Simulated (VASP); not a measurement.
# Lu2SeO2 (P-3m1) in VASP: notebook, part 2 of 2

VASP 6.6.1. The steps go on from the part before.

## (3) Single point, PBEsol

This run uses another cell than the first one, of 15.21 Å³/atom.

The input, INCAR:

```
SYSTEM = Lu2SeO2
PREC     = Accurate       ! precision mode
ENCUT    = 520            ! plane-wave cutoff, eV
EDIFF    = 1E-6           ! SCF threshold, eV
ISMEAR   = 0              ! smearing method
SIGMA    = 0.01           ! smearing width, eV
LREAL    = .FALSE.        ! projectors in reciprocal space
LASPH    = .TRUE.         ! aspherical terms in the spheres
NELM     = 100            ! most SCF steps
ALGO     = Normal         ! electronic algorithm
ISIF     = 2              ! what is computed and relaxed
LWAVE    = .FALSE.        ! write WAVECAR
LCHARG   = .TRUE.         ! write CHGCAR
GGA      = PS             ! functional
LELF     = .TRUE.         ! ELF
LVHAR    = .TRUE.       
NBANDS   = 42             ! bands
```

The input, KPOINTS:

```
regular mesh
0
G
  6 6 4
  0 0 0
```

The input, POSCAR:

```
Lu2SeO2
1.0
    3.6643078208      0.0000000000      0.0000000000
   -1.8321539104      3.1733836601      0.0000000000
    0.0000000000      0.0000000000      6.5395257487
Lu Se O
2 1 2
Direct
    0.3333333333      0.6666666667      0.2890496592
    0.6666666667      0.3333333333      0.7109503408
    0.0000000000      0.0000000000      0.0000000000
    0.3333333333      0.6666666667      0.6271217790
    0.6666666667      0.3333333333      0.3728782210
```

Potentials or basis: VASP PAW PBE potentials, release 64 (Lu, Se, O).

On the command line:

```
$ cat potpaw_PBE.64/Lu/POTCAR potpaw_PBE.64/Se/POTCAR potpaw_PBE.64/O/POTCAR > POTCAR
$ mpirun -np 1 vasp_std > vasp.out
```

OUTCAR:

```text
SYSTEM = Lu2SeO2
   PREC = Accurate
   ENCUT = 520
   EDIFF = 1E-6
   ISMEAR = 0
   LREAL = .FALSE.
   LASPH = .TRUE.
   NELM = 100
   ISIF = 2
   GGA = PS

 ion  position               nearest neighbor table
   1  0.333  0.667  0.289-   5 2.19   5 2.19   5 2.19   4 2.21   3 2.84   3 2.84   3 2.84   2 3.48
                             2 3.48   2 3.48
   2  0.667  0.333  0.711-   4 2.19   4 2.19   4 2.19   5 2.21   3 2.84   3 2.84   3 2.84   1 3.48
                             1 3.48   1 3.48
   3  0.000  0.000  0.000-   1 2.84   2 2.84   2 2.84   1 2.84   2 2.84   1 2.84
   4  0.333  0.667  0.627-   2 2.19   2 2.19   2 2.19   1 2.21
   5  0.667  0.333  0.373-   1 2.19   1 2.19   1 2.19   2 2.21

  LATTYP: Found a hexagonal cell.
 ALAT       =     3.6643078208
 C/A-ratio  =     1.7846551296

  Lattice vectors:

 A1 = (   3.6643078208,   0.0000000000,   0.0000000000)
 A2 = (  -1.8321539104,   3.1733836601,   0.0000000000)
 A3 = (   0.0000000000,   0.0000000000,   6.5395257487)

Analysis of symmetry for initial positions (statically):
=====================================================================
 Subroutine PRICEL returns:
 Original cell was already a primitive cell.

[... 178 lines left out ...]
 cond. band min:       5.7314413101   @ k =   0.3333   0.3333   0.0000
 fundamental gap:      2.0500922808
 Fermi energy:         3.7315161916

 k-point     1 :       0.0000    0.0000    0.0000
  band No.  band energies     occupation
      1     -51.3064      2.00000
      2     -51.2870      2.00000
      3     -22.4809      2.00000
      4     -22.0288      2.00000
      5     -22.0288      2.00000
      6     -21.9662      2.00000
[... 1069 lines left out ...]
     41      10.7637      0.00000
     42      11.1236      0.00000

------------------------ aborting loop because EDIFF is reached ----------------------------------------

  FORCE on cell =-STRESS in cart. coord.  units (eV):
  Direction    XX          YY          ZZ          XY          YZ          ZX
  --------------------------------------------------------------------------------------
  -------------------------------------------------------------------------------------
  Total        3.3039855      3.3039855      3.2742792      0.0000000      0.0000000      0.0000000
  in kB       69.6126120     69.6126120     68.9867215      0.0000000      0.0000000      0.0000000
  external PRESSURE =      69.4039818 kB  Pullay stress =       0.0000000 kB

 VOLUME and BASIS-vectors are now :
 -----------------------------------------------------------------------------
  energy-cutoff  :      520.00
  volume of cell :       76.04
      direct lattice vectors                 reciprocal lattice vectors
     3.664307821  0.000000000  0.000000000     0.272902837  0.157560526  0.000000000
    -1.832153910  3.173383660  0.000000000     0.000000000  0.315121053  0.000000000
     0.000000000  0.000000000  6.539525749     0.000000000  0.000000000  0.152916288

 POSITION                                       TOTAL-FORCE (eV/Angst)
 -----------------------------------------------------------------------------------
     -0.00000      2.11559      1.89025         0.000000     -0.000000     -0.087132
      1.83215      1.05779      4.64928        -0.000000      0.000000      0.087132
      0.00000      0.00000      0.00000        -0.000000      0.000000      0.000000
     -0.00000      2.11559      4.10108        -0.000000      0.000000      0.009952
      1.83215      1.05779      2.43845        -0.000000      0.000000     -0.009952
 -----------------------------------------------------------------------------------
    total drift:                                0.000000      0.000000      0.000000

  FREE ENERGIE OF THE ION-ELECTRON SYSTEM (eV)
  ---------------------------------------------------
  free  energy   TOTEN  =       -39.5355859395 eV

  energy  without entropy=      -39.5355859395  energy(sigma->0) =      -39.53558594
```

OSZICAR:

```text
N       E                     dE             d eps       ncg     rms          rms(c)
DAV:   1     0.537387559145E+03    0.53739E+03   -0.27360E+04  2988   0.525E+03
DAV:   2     0.509792224011E+02   -0.48641E+03   -0.45996E+03  2456   0.728E+02
DAV:   3    -0.344278659773E+02   -0.85407E+02   -0.83897E+02  2162   0.187E+02
DAV:   4    -0.432663040443E+02   -0.88384E+01   -0.87576E+01  2998   0.533E+01
DAV:   5    -0.438775091412E+02   -0.61121E+00   -0.60987E+00  3424   0.113E+01    0.161E+01
DAV:   6    -0.394344099238E+02    0.44431E+01   -0.18904E+01  3498   0.580E+01    0.807E+00
DAV:   7    -0.395952730612E+02   -0.16086E+00   -0.33370E+00  2936   0.157E+01    0.504E+00
DAV:   8    -0.396359385119E+02   -0.40665E-01   -0.15968E+00  3630   0.156E+01    0.228E+00
DAV:   9    -0.395254888731E+02    0.11045E+00   -0.55013E-01  3572   0.119E+01    0.500E-01
DAV:  10    -0.395357249503E+02   -0.10236E-01   -0.12963E-01  2462   0.208E+00    0.278E-01
DAV:  11    -0.395356798579E+02    0.45092E-04   -0.45838E-03  2988   0.593E-01    0.138E-01
DAV:  12    -0.395356007024E+02    0.79155E-04   -0.22756E-03  3446   0.998E-01    0.545E-02
DAV:  13    -0.395355815550E+02    0.19147E-04   -0.67861E-04  3526   0.631E-01    0.169E-02
DAV:  14    -0.395355845947E+02   -0.30397E-05   -0.85135E-05  2902   0.794E-02    0.523E-03
DAV:  15    -0.395355884739E+02   -0.38792E-05   -0.29927E-05  2870   0.378E-02    0.123E-02
DAV:  16    -0.395355858792E+02    0.25947E-05   -0.11126E-05  2918   0.464E-02    0.325E-03
DAV:  17    -0.395355859395E+02   -0.60274E-07   -0.11365E-06  1474   0.136E-02
   1 F= -.39535586E+02 E0= -.39535586E+02  d E =-.920431E-15
```

stdout:

```text
POSCAR found type information on POSCAR LuSeO
 POSCAR found :  3 types and       5 ions
 scaLAPACK will be used
 -----------------------------------------------------------------------------
|                                                                             |
|                                                                             |
|     You enforced a specific xc type in the INCAR file but a different       |
|     I HOPE YOU KNOW WHAT YOU ARE DOING!                                     |
|                                                                             |
 -----------------------------------------------------------------------------

 LDA part: xc-table for (Slater+PW92), standard interpolation
 POSCAR, INCAR and KPOINTS ok, starting setup
 FFT: planning ... GRIDC
 FFT: planning ... GRID_SOFT
 FFT: planning ... GRID
 WAVECAR not read
 entering main loop
```

Run time: 92 s. Hardware: 1 thread of Intel Xeon Platinum 8488C (Sapphire Rapids), shared host; peak memory 0.23 GiB.

What came out:

```yaml
Free_energy: -39.5356 eV
Pressure: 6.9 GPa
Largest_force: 0.087 eV/Å
Band_gap_on_the_k_mesh: 2.05 eV (least direct gap 2.18 eV)
```

Forces on the atoms (eV/Å):
```
Lu   0.000  0.000 -0.087
Lu   0.000  0.000  0.087
Se   0.000  0.000  0.000
O    0.000  0.000  0.010
O    0.000  0.000 -0.010
```

Levels at points of the mesh, in eV from the valence-band top:
| k point | band 32 | band 33 | band 34 | band 35 | band 36 | band 37 |
| --- | --- | --- | --- | --- | --- | --- |
| (0.00, 0.00, 0.00) | -0.99 | -0.10 | -0.10 | 2.07 | 3.82 | 3.82 |
| (0.50, 0.00, 0.00) | -2.44 | -1.80 | -1.42 | 2.57 | 4.47 | 5.18 |
| (0.00, 0.00, 0.50) | -2.42 | 0.00 | 0.00 | 3.14 | 4.03 | 4.41 |
| (0.50, 0.00, 0.50) | -2.44 | -1.80 | -1.44 | 3.44 | 3.62 | 4.63 |

Caveat: the cell stands under pressure; the PAW data sets were made with another functional, which shifts forces and pressure a little; spin-orbit coupling is left out, which moves the levels of the heavy elements.

## (4) Single point, PBEsol

This run uses another cell than the first one, of 15.41 Å³/atom.

The input, INCAR:

```
PREC = Accurate
ENCUT = 520
EDIFF = 1E-7
ISMEAR = 0
SIGMA = 0.01
LREAL = F
LASPH = T
NELM = 60
ALGO = Normal
ISIF = 2
LWAVE = F
LCHARG = F
GGA = PS
NBANDS = 42
```

The input, KPOINTS:

```
regular mesh
0
Gamma
  6 6 4
```

The input, POSCAR:

```
Lu2SeO2
1.0
    3.6806100618      0.0000000000      0.0000000000
   -1.8403050309      3.1875018150      0.0000000000
    0.0000000000      0.0000000000      6.5696238307
Lu Se O
2 1 2
Direct
    0.3333333333      0.6666666667      0.2896488483
    0.6666666667      0.3333333333      0.7103511517
    0.0000000000      0.0000000000      0.0000000000
    0.3333333333      0.6666666667      0.6268536762
    0.6666666667      0.3333333333      0.3731463238
```

On the command line:

```
$ cat potpaw_PBE.64/Lu/POTCAR potpaw_PBE.64/Se/POTCAR potpaw_PBE.64/O/POTCAR > POTCAR
$ mpirun -np 1 vasp_std > vasp.out
```

Run time: 97 s. Hardware: 1 thread of Intel Xeon Platinum 8488C (Sapphire Rapids), shared host; peak memory 0.24 GiB.

The run converged. Its results:

- Free energy: -39.5739 eV
- Pressure: 4.9 GPa
- Largest force: 0.089 eV/Å
- Band gap on the k mesh: 2.04 eV (least direct gap 2.14 eV)

Forces on the atoms (eV/Å):
```
Lu   0.000  0.000 -0.089
Lu   0.000  0.000  0.089
Se   0.000  0.000  0.000
O    0.000  0.000  0.014
O    0.000  0.000 -0.014
```

Levels at points of the mesh, in eV from the valence-band top:
```csv
k point,band 31,band 32,band 33,band 34,band 35,band 36,band 37,band 38
"(0.00, 0.00, 0.00)",-3.26,-1.00,-0.10,-0.10,2.04,3.82,3.82,4.33
"(0.50, 0.00, 0.00)",-2.60,-2.45,-1.80,-1.39,2.57,4.44,5.14,5.15
"(0.00, 0.00, 0.50)",-2.54,-2.44,0.00,0.00,3.14,3.96,4.41,4.41
"(0.50, 0.00, 0.50)",-2.46,-2.43,-1.80,-1.40,3.41,3.61,4.59,4.69
```

Caveat: the cell stands under pressure; the PAW data sets were made with another functional, which shifts forces and pressure a little; spin-orbit coupling is left out, which moves the levels of the heavy elements. A k mesh can miss the band edges.

## (5) Summary

```csv
cell,gap on the mesh (eV),pressure (GPa),largest force (eV/Å)
"a = 3.649, b = 3.649, c = 6.510 Å, angles 90.0, 90.0, 120.0°, 5 atoms, atomic positions A",2.06,9.0,0.09
"a = 3.664, b = 3.664, c = 6.540 Å, angles 90.0, 90.0, 120.0°, 5 atoms, atomic positions B",2.05,6.9,0.09
"a = 3.681, b = 3.681, c = 6.570 Å, angles 90.0, 90.0, 120.0°, 5 atoms, atomic positions C",2.04,4.9,0.09
```

Alike in all rows: task single point; level PBEsol; potentials or basis VASP PAW PBE potentials, release 64 (Lu, Se, O); no spin polarisation; k mesh 6 × 6 × 4; cutoff (eV) 520; smearing gaussian 0.01 eV.

Caveats: the cell stands under pressure; the PAW data sets were made with another functional, which shifts forces and pressure a little; spin-orbit coupling is left out, which moves the levels of the heavy elements.

Absolute energies hang on the potentials; compare differences alone.
